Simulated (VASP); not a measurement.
HfGeS, 6 atoms in the cell. The structure is tetragonal, space group P4/nmm (No. 129). The conventional cell has a = 3.596 Å, b = 3.596 Å, c = 7.913 Å, α = 90.00°, β = 90.00°, γ = 90.00°. Hf (site symmetry 4mm) is surrounded by 5 S at 2.68 to 2.72 Å and 4 Ge at 2.82 Å. Ge (site symmetry -4m2) is surrounded by 4 Ge at 2.54 Å and 4 Hf at 2.82 Å. S (site symmetry 4mm) has 5 Hf at 2.68 to 2.72 Å as nearest neighbours. The cell comes from a database or a generator and needn't be the stable form of this composition.

* Program: VASP 6.6.1
* Task: single point
* Functional: PBE
* Dispersion: D3(BJ)
* Potentials or basis: VASP PAW PBE potentials, release 64 (Hf_pv, Ge_d, S)
* Cutoff: 520 eV
* k mesh: 10 × 10 × 6
* Occupations: gaussian, width 0.1 eV
* Spin: no spin polarisation
* Dipole correction: no
* Further INCAR settings: ALGO = Fast; EDIFF = 1e-06; NBANDS = 39

Potentials or basis: VASP PAW PBE potentials, release 64 (Hf_pv, Ge_d, S).

Command:

```bash
$ cat potpaw_PBE.64/Hf_pv/POTCAR potpaw_PBE.64/Ge_d/POTCAR potpaw_PBE.64/S/POTCAR > POTCAR
$ mpirun -np 1 vasp_std > vasp.out
```

Hardware: 1 thread of Intel(R) Xeon(R) Platinum 8559C (Emerald Rapids), on a shared host.

Problem. Estimate the wall time of this run.

Solution. Wall time 4.4 min on 1 thread of Intel(R) Xeon(R) Platinum 8559C (Emerald Rapids), with other jobs on the host, peak memory 0.43 GiB. Counts: scf iterations 16, k points 84.
